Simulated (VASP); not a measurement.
Wanted: the native input for a VASP 6.6.1 run.

```yaml
Task: md scan
Functional: PBE
Potentials_or_basis: VASP PAW PBE potentials, release 64 (Sr_sv)
Cutoff: 300 eV
k_mesh: 6 × 6 × 4
Occupations: methfessel-paxton, width 0.15 eV
Spin: no spin polarisation
Mode_name: transverse mode at X
Step_ang: 0.02
Start_ang: -0.08
Mode_mass_amu: 43.81
Ladder: scan
Ladder_role: point
Ladder_axis: k_mesh
Ladder_value: 6 × 6 × 4
Further_INCAR_settings: ALGO = Normal; EDIFF = 1e-07; ISYM = 0; IBRION = 0; POTIM = 1; NSW = 9
```

The structure of Sr lies in POSCAR:

```
Sr
1.0
    3.0423500000      3.0423500000      0.0000000000
   -3.0423500000      3.0423500000      0.0000000000
    0.0000000000      0.0000000000      6.0847000000
Sr
2
Direct
   -0.0065738656      0.0065738656      0.0000000000
    0.5065738656      0.4934261344      0.5000000000

    0.0100000000   0.0000000000   0.0000000000
   -0.0100000000   0.0000000000   0.0000000000
```

The input as run:

INCAR

```
SYSTEM = Sr
  GGA = PE
  PREC = Accurate
  ENCUT = 300
  EDIFF = 1E-7
  ALGO = Normal
  LREAL = .FALSE.
  LASPH = .TRUE.
  ISMEAR = 1
  SIGMA = 0.15
  ISYM = 0
  LWAVE = .FALSE.
  LCHARG = .FALSE.
  IBRION = 0
  SMASS = -2
  POTIM = 1
  NSW = 9
  NELMIN = 4
  KPAR = 2
```

KPOINTS

```
Automatic mesh
0
Gamma
  6 6 4
  0 0 0
```

Potentials or basis: VASP PAW PBE potentials, release 64 (Sr_sv).

The run is started by

```console
$ cat potpaw_PBE.64/Sr_sv/POTCAR > POTCAR
$ mpirun -np 2 vasp_std > vasp.out
```

It took 56 s on 2 MPI ranks on Intel(R) Xeon(R) Platinum 8259CL CPU @ 2.50GHz (Skylake/Cascade Lake), on a shared host, peak memory 0.22 GiB a rank.
